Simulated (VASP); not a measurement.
Wanted: the native input for a VASP 6.6.1 run.

```yaml
Task: single point
Functional: PBE
Potentials_or_basis: VASP PAW PBE potentials, release 64 (N, Si)
Cutoff: 520 eV
k_mesh: 2 × 2 × 5
Occupations: methfessel-paxton, width 0.15 eV
Spin: no spin polarisation
Dipole_correction: no
Further_INCAR_settings: ALGO = Normal; EDIFF = 1e-06; NBANDS = 45
```

The structure of Si3N4 lies in POSCAR:

```
Si3N4
1.0
    7.6779750000      0.0000000000      0.0000000000
   -3.8389870000      6.6493220000      0.0000000000
    0.0000000000      0.0000000000      2.9376270000
N Si
8 6
Direct
    0.3646475025      0.6782641899      0.2731909123
    0.6844415480      0.3217231772      0.7822929868
    0.3450138960      0.0317445899      0.2595908194
    0.3617327059      0.3731780473      0.8292349573
    0.9850921860      0.2800085482      0.3038432041
    0.6563919994      0.9555532128      0.7870294629
    0.7255641056      0.6699215349      0.2407817602
    0.0465063423      0.6813694689      0.7840382731
    0.1946696161      0.7526898231      0.2535529528
    0.4328595974      0.1722334999      0.7720153035
    0.2755601790      0.4321338326      0.2891524349
    0.8443761623      0.2214579171      0.7561089274
    0.6154807779      0.8149131596      0.3031201715
    0.7802463339      0.5805070051      0.7722695904
```

One way to write it, as run:

INCAR

```
ALGO = Normal ; EDIFF = 1E-6
ENCUT = 520 ; GGA = PE
ISIF = 2 ; ISMEAR = 1
LASPH = True ; LCHARG = True
LELF = True ; LREAL = False
LVHAR = True ; LWAVE = False
NBANDS = 45 ; NELM = 100
PREC = Accurate ; SIGMA = 0.15
```

KPOINTS

```
k-points
0
Gamma
  2 2 5
```

Potentials or basis: VASP PAW PBE potentials, release 64 (N, Si).

Run with:

```bash
$ cat potpaw_PBE.64/N/POTCAR potpaw_PBE.64/Si/POTCAR > POTCAR
$ mpirun -np 1 vasp_std > vasp.out
```

Results of the run:

| Property | Result |
| --- | --- |
| Pressure | 1.2 GPa |
| Largest force | 4.559 eV/Å |
| Band gap on the k mesh | 4.12 eV, indirect (least direct gap 4.40 eV) |

Caveat: the k points lie up to 0.47 Å⁻¹ apart; forces of over 1 eV/Å act on the atoms, so gaps and moduli don't describe the material at rest.

Run time: 4.1 min on 1 thread of AMD EPYC 7R13 Processor (Zen 3) (shared host), peak memory 0.25 GiB.
